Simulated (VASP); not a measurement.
# Ti3AlC2 (P6_3/mmc) in VASP: further runs

The runs below take Ti3AlC2 through single point, with r2SCAN.

Program: VASP 6.6.1. These are calculated values, not measurements. Logs are shortened: lines on timing, memory, paths and dates and some standing lists are left out, and cuts for length are marked.

**1. The cell of the first run**

Symmetry: P6_3/mmc, No. 194, hexagonal system. The conventional cell has a = 3.071 Å, b = 3.071 Å, c = 18.613 Å, α = 90.00°, β = 90.00°, γ = 120.00°. Ti (site symmetry -3m) has 6 C at 2.19 Å and 12 Ti at 2.96 to 3.07 Å within 3.1 Å. Within 2.7 Å of Ti (site symmetry 3m) lie 3 C at 2.07 Å. Al (site symmetry -6m2) has 6 Ti at 2.89 Å and 6 Al at 3.07 Å and 6 C at 3.80 Å within 3.9 Å. C (site symmetry 3m) has 6 Ti at 2.07 to 2.19 Å within 2.7 Å.

**2. Single point, r2SCAN**

The input, POSCAR:

```
Ti3AlC2
1.0
    3.0712745715      0.0000000000      0.0000000000
   -1.5356372857      2.6598018010      0.0000000000
    0.0000000000      0.0000000000     18.6134734211
Ti Al C
6 2 4
Direct
    0.0000000000      0.0000000000      0.0000000000
    0.0000000000      0.0000000000      0.5000000000
    0.3333333333      0.6666666667      0.1270935745
    0.6666666667      0.3333333333      0.6270935745
    0.3333333333      0.6666666667      0.3729064255
    0.6666666667      0.3333333333      0.8729064255
    0.0000000000      0.0000000000      0.2500000000
    0.0000000000      0.0000000000      0.7500000000
    0.3333333333      0.6666666667      0.5693213108
    0.6666666667      0.3333333333      0.0693213108
    0.3333333333      0.6666666667      0.9306786892
    0.6666666667      0.3333333333      0.4306786892
```

The input, INCAR.step1:

```
SYSTEM = Ti3AlC2
PREC = Accurate ; ENCUT = 520
ISMEAR = 0 ; SIGMA = 0.1
LREAL = .False. ; LASPH = .True.
NELM = 80 ; NBANDS = 59
GGA = PE ; ALGO = Normal
EDIFF = 1E-4 ; LWAVE = .True.
LCHARG = .False.
```

The input, INCAR.step2:

```
SYSTEM = Ti3AlC2
PREC = Accurate ; ENCUT = 520
EDIFF = 1E-6 ; ISMEAR = 0
SIGMA = 0.1 ; LREAL = .False.
LASPH = .True. ; NELM = 80
ALGO = Normal ; ISIF = 2
LWAVE = .False. ; LCHARG = .False.
METAGGA = R2SCAN ; LMIXTAU = .True.
NBANDS = 59 ; ISTART = 1
```

The input, KPOINTS:

```
regular mesh
0
Gamma
  6 6 1
  0 0 0
```

Potentials or basis: VASP PAW PBE potentials, release 64 (Ti_sv, Al, C).

Launch:

```console
cat potpaw_PBE.64/Ti_sv/POTCAR potpaw_PBE.64/Al/POTCAR potpaw_PBE.64/C/POTCAR > POTCAR
cp INCAR.step1 INCAR
mpirun -np 1 vasp_std > vasp.out
cp INCAR.step2 INCAR
mpirun -np 1 vasp_std > vasp.out
```

OUTCAR:

```text
SYSTEM = Ti3AlC2
   PREC = Accurate
   ENCUT = 520
   EDIFF = 1E-6
   ISMEAR = 0
   LREAL = .False.
   LASPH = .True.
   NELM = 80
   ISIF = 2
   METAGGA = R2SCAN
   ISTART = 1

 ion  position               nearest neighbor table
   1  0.000  0.000  0.000-  10 2.19  11 2.19  10 2.19  11 2.19  10 2.19  11 2.19
   2  0.000  0.000  0.500-   9 2.19  12 2.19  12 2.19   9 2.19  12 2.19   9 2.19
   3  0.333  0.667  0.127-  10 2.07  10 2.07  10 2.07   7 2.89   7 2.89   7 2.89
   4  0.667  0.333  0.627-   9 2.07   9 2.07   9 2.07   8 2.89   8 2.89   8 2.89
   5  0.333  0.667  0.373-  12 2.07  12 2.07  12 2.07   7 2.89   7 2.89   7 2.89
   6  0.667  0.333  0.873-  11 2.07  11 2.07  11 2.07   8 2.89   8 2.89   8 2.89
   7  0.000  0.000  0.250-   3 2.89   5 2.89   3 2.89   5 2.89   3 2.89   5 2.89
   8  0.000  0.000  0.750-   4 2.89   6 2.89   4 2.89   6 2.89   4 2.89   6 2.89
   9  0.333  0.667  0.569-   4 2.07   4 2.07   4 2.07   2 2.19   2 2.19   2 2.19
  10  0.667  0.333  0.069-   3 2.07   3 2.07   3 2.07   1 2.19   1 2.19   1 2.19
  11  0.333  0.667  0.931-   6 2.07   6 2.07   6 2.07   1 2.19   1 2.19   1 2.19
  12  0.667  0.333  0.431-   5 2.07   5 2.07   5 2.07   2 2.19   2 2.19   2 2.19

  LATTYP: Found a hexagonal cell.
 ALAT       =     3.0712745715
 C/A-ratio  =     6.0605045195

  Lattice vectors:

 A1 = (   3.0712745715,   0.0000000000,   0.0000000000)
 A2 = (  -1.5356372857,   2.6598018010,   0.0000000000)
 A3 = (   0.0000000000,   0.0000000000,  18.6134734211)

Analysis of symmetry for initial positions (statically):
=====================================================================
 Subroutine PRICEL returns:
 Original cell was already a primitive cell.

 Routine SETGRP: Setting up the symmetry group for a
 hexagonal supercell.

 Subroutine GETGRP returns: Found 24 space group operations
 (whereof 12 operations were pure point group operations)
 out of a pool of 24 trial point group operations.

The static configuration has the point symmetry D_3d.
 The point group associated with its full space group is D_6h.

Analysis of symmetry for dynamics (positions and initial velocities):
=====================================================================
 Subroutine PRICEL returns:
 Original cell was already a primitive cell.

 Routine SETGRP: Setting up the symmetry group for a
 hexagonal supercell.

 Subroutine GETGRP returns: Found 24 space group operations
 (whereof 12 operations were pure point group operations)
 out of a pool of 24 trial point group operations.

The dynamic configuration has the point symmetry D_3d.
 The point group associated with its full space group is D_6h.

 Subroutine INISYM returns: Found 24 space group operations
 (whereof 12 operations are pure point group operations),
 and found     1 'primitive' translations

----------------------------------------------------------------------------------------

                                     Primitive cell

  volume of cell :     152.0531

  direct lattice vectors                    reciprocal lattice vectors
     3.071274572  0.000000000  0.000000000     0.325597721  0.187983932  0.000000000
    -1.535637286  2.659801801  0.000000000     0.000000000  0.375967863  0.000000000
     0.000000000  0.000000000 18.613473421     0.000000000  0.000000000  0.053724524

  length of vectors
     3.071274572  3.071274572 18.613473421     0.375967863  0.375967863  0.053724524

  position of ions in fractional coordinates (direct lattice)
     0.000000000  0.000000000  0.000000000
     0.000000000  0.000000000  0.500000000
     0.333333333  0.666666667  0.127093575
     0.666666667  0.333333333  0.627093575
     0.333333333  0.666666667  0.372906425
     0.666666667  0.333333333  0.872906425
     0.000000000  0.000000000  0.250000000
     0.000000000  0.000000000  0.750000000
     0.333333333  0.666666667  0.569321311
     0.666666667  0.333333333  0.069321311
     0.333333333  0.666666667  0.930678689
     0.666666667  0.333333333  0.430678689

  ion indices of the primitive-cell ions
   primitive index   ion index
                 1           1
                 2           2
                 3           3
                 4           4
                 5           5
                 6           6
                 7           7
                 8           8
                 9           9
                10          10
                11          11
                12          12

----------------------------------------------------------------------------------------

 KPOINTS: regular mesh

Automatic generation of k-mesh.
 Grid dimensions read from file:
 generate k-points for:    6    6    1

 Generating k-lattice:

  Cartesian coordinates                     Fractional coordinates (reciprocal lattice)
     0.054266287  0.031330655  0.000000000     0.166666667  0.000000000  0.000000000
     0.000000000  0.062661311  0.000000000     0.000000000  0.166666667  0.000000000
     0.000000000  0.000000000  0.053724524     0.000000000  0.000000000  1.000000000

  Length of vectors
     0.062661311  0.062661311  0.053724524

  Shift w.r.t. Gamma in fractional coordinates (k-lattice)
     0.000000000  0.000000000  0.000000000

 Subroutine IBZKPT returns following result:
 ===========================================

 Found      7 irreducible k-points:

 Following reciprocal coordinates:
            Coordinates               Weight
  0.000000  0.000000  0.000000      1.000000
  0.166667  0.000000  0.000000      6.000000
  0.333333 -0.000000  0.000000      6.000000
  0.500000  0.000000  0.000000      3.000000
  0.166667  0.166667  0.000000      6.000000
  0.333333  0.166667  0.000000     12.000000
  0.333333  0.333333  0.000000      2.000000
   k-points           NKPTS =      7   k-points in BZ     NKDIM =      7   number of bands    NBANDS=     59
   number of dos      NEDOS =    301   number of ions     NIONS =     12
   total plane-waves  NPLWV =  80640
   dimension x,y,z NGX =    24 NGY =   24 NGZ =  140
   dimension x,y,z NGXF=    48 NGYF=   48 NGZF=  280
   ions per type =               6   2   4
   NGX,Y,Z   is equivalent  to a cutoff of  12.99, 12.99, 12.50 a.u.
   NGXF,Y,Z  is equivalent  to a cutoff of  25.98, 25.98, 25.01 a.u.
 SYSTEM =  Ti3AlC2
   PREC   = accura    normal or accurate (medium, high low for compatibility)
   ISTART =      1    job   : 0-new  1-cont  2-samecut
   ICHARG =      0    charge: 1-file 2-atom 10-const
   ISPIN  =      1    spin polarized calculation?
   LNONCOLLINEAR =      F non collinear calculations
   LSORBIT =      F    spin-orbit coupling
   LASPH  =      T    aspherical Exc in radial PAW
   ENCUT  =  520.0 eV  38.22 Ry    6.18 a.u.   5.71  5.71 34.61*2*pi/ulx,y,z
   NELM   =     80;   NELMIN=  2; NELMDL=  0     # of ELM steps
   EDIFF  = 0.1E-05   stopping-criterion for ELM
   LREAL  =      F    real-space projection
   EDIFFG = 0.1E-04   stopping-criterion for IOM
   NSW    =      0    number of steps for IOM
   IBRION =     -1    ionic relax: 0-MD 1-quasi-New 2-CG
   NFREE  =      0    steps in history (QN), initial steepest desc. (CG)
   ISIF   =      2    stress and relaxation
   ISYM   =      2    0-nonsym 1-usesym 2-fastsym
   POTIM  = 0.5000    time-step for ionic-motion
   TEBEG  =    0.0;   TEEND  =   0.0 temperature during run
   PSTRESS=    0.0 pullay stress
   NELECT =      94.0000    total number of electrons
   NUPDOWN=      -1.0000    fix difference up-down
   EMIN   =  10.00;   EMAX   =-10.00  energy-range for DOS
   EFERMI =   0.00;   METHOD = LEGACY
   ISMEAR =     0;   SIGMA  =   0.10  broadening in eV -4-tet -1-fermi 0-gaus
   EFERMI_NEDOS =   21; number of points for ismear=-14 and -15
   IALGO  =     38    algorithm
   IMIX   =      4    mixing-type and parameters
     AMIX     =   0.40;   BMIX     =  1.00
     AMIX_MAG =   1.60;   BMIX_MAG =  1.00
  volume/ion in A,a.u.               =      12.67        85.51
  Fermi-wavevector in a.u.,A,eV,Ry     =   1.394609  2.635428 26.462421  1.944933
  Thomas-Fermi vector in A             =   2.518141
   LORBIT       =      0    0 simple, 1 ext, 2 COOP (PROOUT), +10 PAW based schemes
   METAGGA = R2SCAN    functional components
   LHFCALC =     F    Hartree Fock is set to
   AEXX    =    0.0000 exact exchange contribution
   IVDW    =     0    specifies the selected vdW correction
   LEPSILON=     F    determine dielectric tensor
   LRPA    =     F    only Hartree local field effects (RPA)
 non-spin polarized calculation
 Gauss-broadening in eV      SIGMA  =   0.10
  energy-cutoff  :      520.00
  volume of cell :      152.05
 maximum number of plane-waves:      4124
 NGX is ok and might be reduce to    24
   NGX = 11   NGY = 11   NGZ = 69

 number of electron      93.9999979 magnetization

 Free energy of the ion-electron system (eV)
  ---------------------------------------------------
  ext. energy  EPLUGINS =         0.00000000
  ---------------------------------------------------
  free energy    TOTEN  =      -141.57618902 eV

  energy without entropy =     -141.55062744  energy(sigma->0) =     -141.56340823

 E-fermi :   8.5553     XC(G=0): -12.5786

 val. band max:        8.4789056363   @ k =   0.1667   0.1667   0.0000
 cond. band min:       8.5626229219   @ k =   0.1667   0.0000   0.0000
 fundamental gap:      0.0837172856
 Fermi energy:         8.5552591004

 k-point     1 :       0.0000    0.0000    0.0000
  band No.  band energies     occupation
      1     -50.5492      2.00000
      2     -50.5491      2.00000
      3     -50.4661      2.00000
      4     -50.4660      2.00000
      5     -50.4461      2.00000
      6     -50.4461      2.00000
[... 423 lines left out ...]
     58      11.6419      0.00000
     59      11.6615      0.00000

------------------------ aborting loop because EDIFF is reached ----------------------------------------

  FORCE on cell =-STRESS in cart. coord.  units (eV):
  Direction    XX          YY          ZZ          XY          YZ          ZX
  --------------------------------------------------------------------------------------
  -------------------------------------------------------------------------------------
  Total        0.6010514      0.6010514      0.5575006      0.0000000      0.0000000     -0.0000000
  in kB        6.3332536      6.3332536      5.8743601      0.0000000      0.0000000     -0.0000000
  external PRESSURE =       6.1802891 kB  Pullay stress =       0.0000000 kB

 VOLUME and BASIS-vectors are now :
 -----------------------------------------------------------------------------
  energy-cutoff  :      520.00
  volume of cell :      152.05
      direct lattice vectors                 reciprocal lattice vectors
     3.071274572  0.000000000  0.000000000     0.325597721  0.187983932  0.000000000
    -1.535637286  2.659801801  0.000000000     0.000000000  0.375967863  0.000000000
     0.000000000  0.000000000 18.613473421     0.000000000  0.000000000  0.053724524

 POSITION                                       TOTAL-FORCE (eV/Angst)
 -----------------------------------------------------------------------------------
      0.00000      0.00000      0.00000         0.000000      0.000000      0.000000
      0.00000      0.00000      9.30674         0.000000      0.000000      0.000000
     -0.00000      1.77320      2.36565         0.000000     -0.000000      0.089908
      1.53564      0.88660     11.67239        -0.000000     -0.000000      0.089908
     -0.00000      1.77320      6.94108         0.000000      0.000000     -0.089908
      1.53564      0.88660     16.24782        -0.000000     -0.000000     -0.089908
      0.00000      0.00000      4.65337         0.000000     -0.000000      0.000000
      0.00000      0.00000     13.96011        -0.000000      0.000000      0.000000
     -0.00000      1.77320     10.59705         0.000000      0.000000     -0.002609
      1.53564      0.88660      1.29031        -0.000000      0.000000     -0.002609
     -0.00000      1.77320     17.32316         0.000000      0.000000      0.002609
      1.53564      0.88660      8.01643        -0.000000      0.000000      0.002609
 -----------------------------------------------------------------------------------
    total drift:                               -0.000000      0.000000      0.000000

  FREE ENERGIE OF THE ION-ELECTRON SYSTEM (eV)
  ---------------------------------------------------
  free  energy   TOTEN  =      -141.5761890224 eV

  energy  without entropy=     -141.5506274415  energy(sigma->0) =     -141.56340823
```

It took 2.4 min on 1 thread of Intel Xeon 6975P-C (Granite Rapids), shared host; peak memory 0.31 GiB.

What came out:

| Property | Result |
| --- | --- |
| Free energy | -141.5762 eV |
| Pressure | 0.6 GPa |
| Largest force | 0.090 eV/Å |
| Band gap on the k mesh | zero (bands 47 and 48 overlap by 1.77 eV) |

Forces in eV/Å, atoms in the order of the input:
```
Ti   0.000  0.000  0.000
Ti   0.000  0.000  0.000
Ti   0.000  0.000  0.090
Ti   0.000  0.000  0.090
Ti   0.000  0.000 -0.090
Ti   0.000  0.000 -0.090
Al   0.000  0.000  0.000
Al   0.000  0.000  0.000
C    0.000  0.000 -0.003
C    0.000  0.000 -0.003
C    0.000  0.000  0.003
C    0.000  0.000  0.003
```

Levels at points of the mesh, in eV from the Fermi level:
```
           k point  band 44  band 45  band 46  band 47  band 48  band 49  band 50  band 51  band 52  band 53
(0.00, 0.00, 0.00)    -1.26     0.66     0.78     0.78     0.79     0.79     0.80     1.68     1.68     1.70
(0.50, 0.00, 0.00)    -1.89    -1.54    -1.53    -0.99    -0.99     1.60     1.88     1.89     2.36     2.47
```

Caveat: the k points lie up to 0.39 Å⁻¹ apart, too coarse for converged energies and pressures of a metal; the PAW data sets were made with another functional, which shifts forces and pressure a little.

**3. Single point, r2SCAN**

This run uses another cell than the first one, of 12.76 Å³/atom.

The input, POSCAR:

```
Ti3AlC2
1.0
    3.0719999825      0.0000000000      0.0000000000
   -1.5359999912      2.6604300253      0.0000000000
    0.0000000000      0.0000000000     18.7300000000
Ti Al C
6 2 4
Direct
    0.0000000000      0.0000000000      0.0000000000
    0.0000000000      0.0000000000      0.5000000000
    0.3333333333      0.6666666667      0.1290000000
    0.6666666667      0.3333333333      0.6290000000
    0.3333333333      0.6666666667      0.3710000000
    0.6666666667      0.3333333333      0.8710000000
    0.0000000000      0.0000000000      0.2500000000
    0.0000000000      0.0000000000      0.7500000000
    0.3333333333      0.6666666667      0.5701000000
    0.6666666667      0.3333333333      0.0701000000
    0.3333333333      0.6666666667      0.9299000000
    0.6666666667      0.3333333333      0.4299000000
```

The input, INCAR.step1:

```
SYSTEM = Ti3AlC2
PREC = Accurate
ENCUT = 520
ISMEAR = 0
SIGMA = 0.1
LREAL = .False.
LASPH = .True.
NELM = 80
NBANDS = 59
GGA = PE
ALGO = Normal
EDIFF = 1E-4
LWAVE = .True.
LCHARG = .False.
```

The input, INCAR.step2:

```
SYSTEM = Ti3AlC2
PREC = Accurate
ENCUT = 520
EDIFF = 1E-6
ISMEAR = 0
SIGMA = 0.1
LREAL = .False.
LASPH = .True.
NELM = 80
ALGO = Normal
ISIF = 2
LWAVE = .False.
LCHARG = .False.
METAGGA = R2SCAN
LMIXTAU = .True.
NBANDS = 59
ISTART = 1
```

KPOINTS is that of step 2.

Potentials or basis: VASP PAW PBE potentials, release 64 (Ti_sv, Al, C).

Launch:

```console
cat potpaw_PBE.64/Ti_sv/POTCAR potpaw_PBE.64/Al/POTCAR potpaw_PBE.64/C/POTCAR > POTCAR
cp INCAR.step1 INCAR
mpirun -np 1 vasp_std > vasp.out
cp INCAR.step2 INCAR
mpirun -np 1 vasp_std > vasp.out
```

Wall time 2.6 min (1 thread of Intel Xeon 6975P-C (Granite Rapids), shared host); peak memory 0.32 GiB.

Results (log left out):

```
Free energy            : -141.5345 eV
Pressure               : -2.0 GPa
Largest force          : 0.531 eV/Å
Band gap on the k mesh : zero (bands 47 and 48 overlap by 1.84 eV)
```

Forces in eV/Å, atoms in the order of the input:
```
Ti   0.000  0.000  0.000
Ti   0.000  0.000  0.000
Ti   0.000  0.000 -0.531
Ti   0.000  0.000 -0.531
Ti   0.000  0.000  0.531
Ti   0.000  0.000  0.531
Al   0.000  0.000  0.000
Al   0.000  0.000  0.000
C    0.000  0.000  0.015
C    0.000  0.000  0.015
C    0.000  0.000 -0.015
C    0.000  0.000 -0.015
```

Stress tensor (GPa, compression positive):
```
-0.95  0.00  0.00
 0.00 -0.95  0.00
 0.00  0.00 -4.05
```

Levels at points of the mesh, in eV from the Fermi level:
| k point | band 45 | band 46 | band 47 | band 48 | band 49 | band 50 | band 51 | band 52 |
| --- | --- | --- | --- | --- | --- | --- | --- | --- |
| (0.00, 0.00, 0.00) | 0.49 | 0.66 | 0.81 | 0.81 | 0.82 | 0.82 | 1.62 | 1.62 |
| (0.50, 0.00, 0.00) | -1.52 | -1.50 | -1.04 | -1.03 | 1.54 | 1.72 | 1.86 | 2.26 |

Caveat: the k points lie up to 0.39 Å⁻¹ apart, too coarse for converged energies and pressures of a metal; the PAW data sets were made with another functional, which shifts forces and pressure a little.
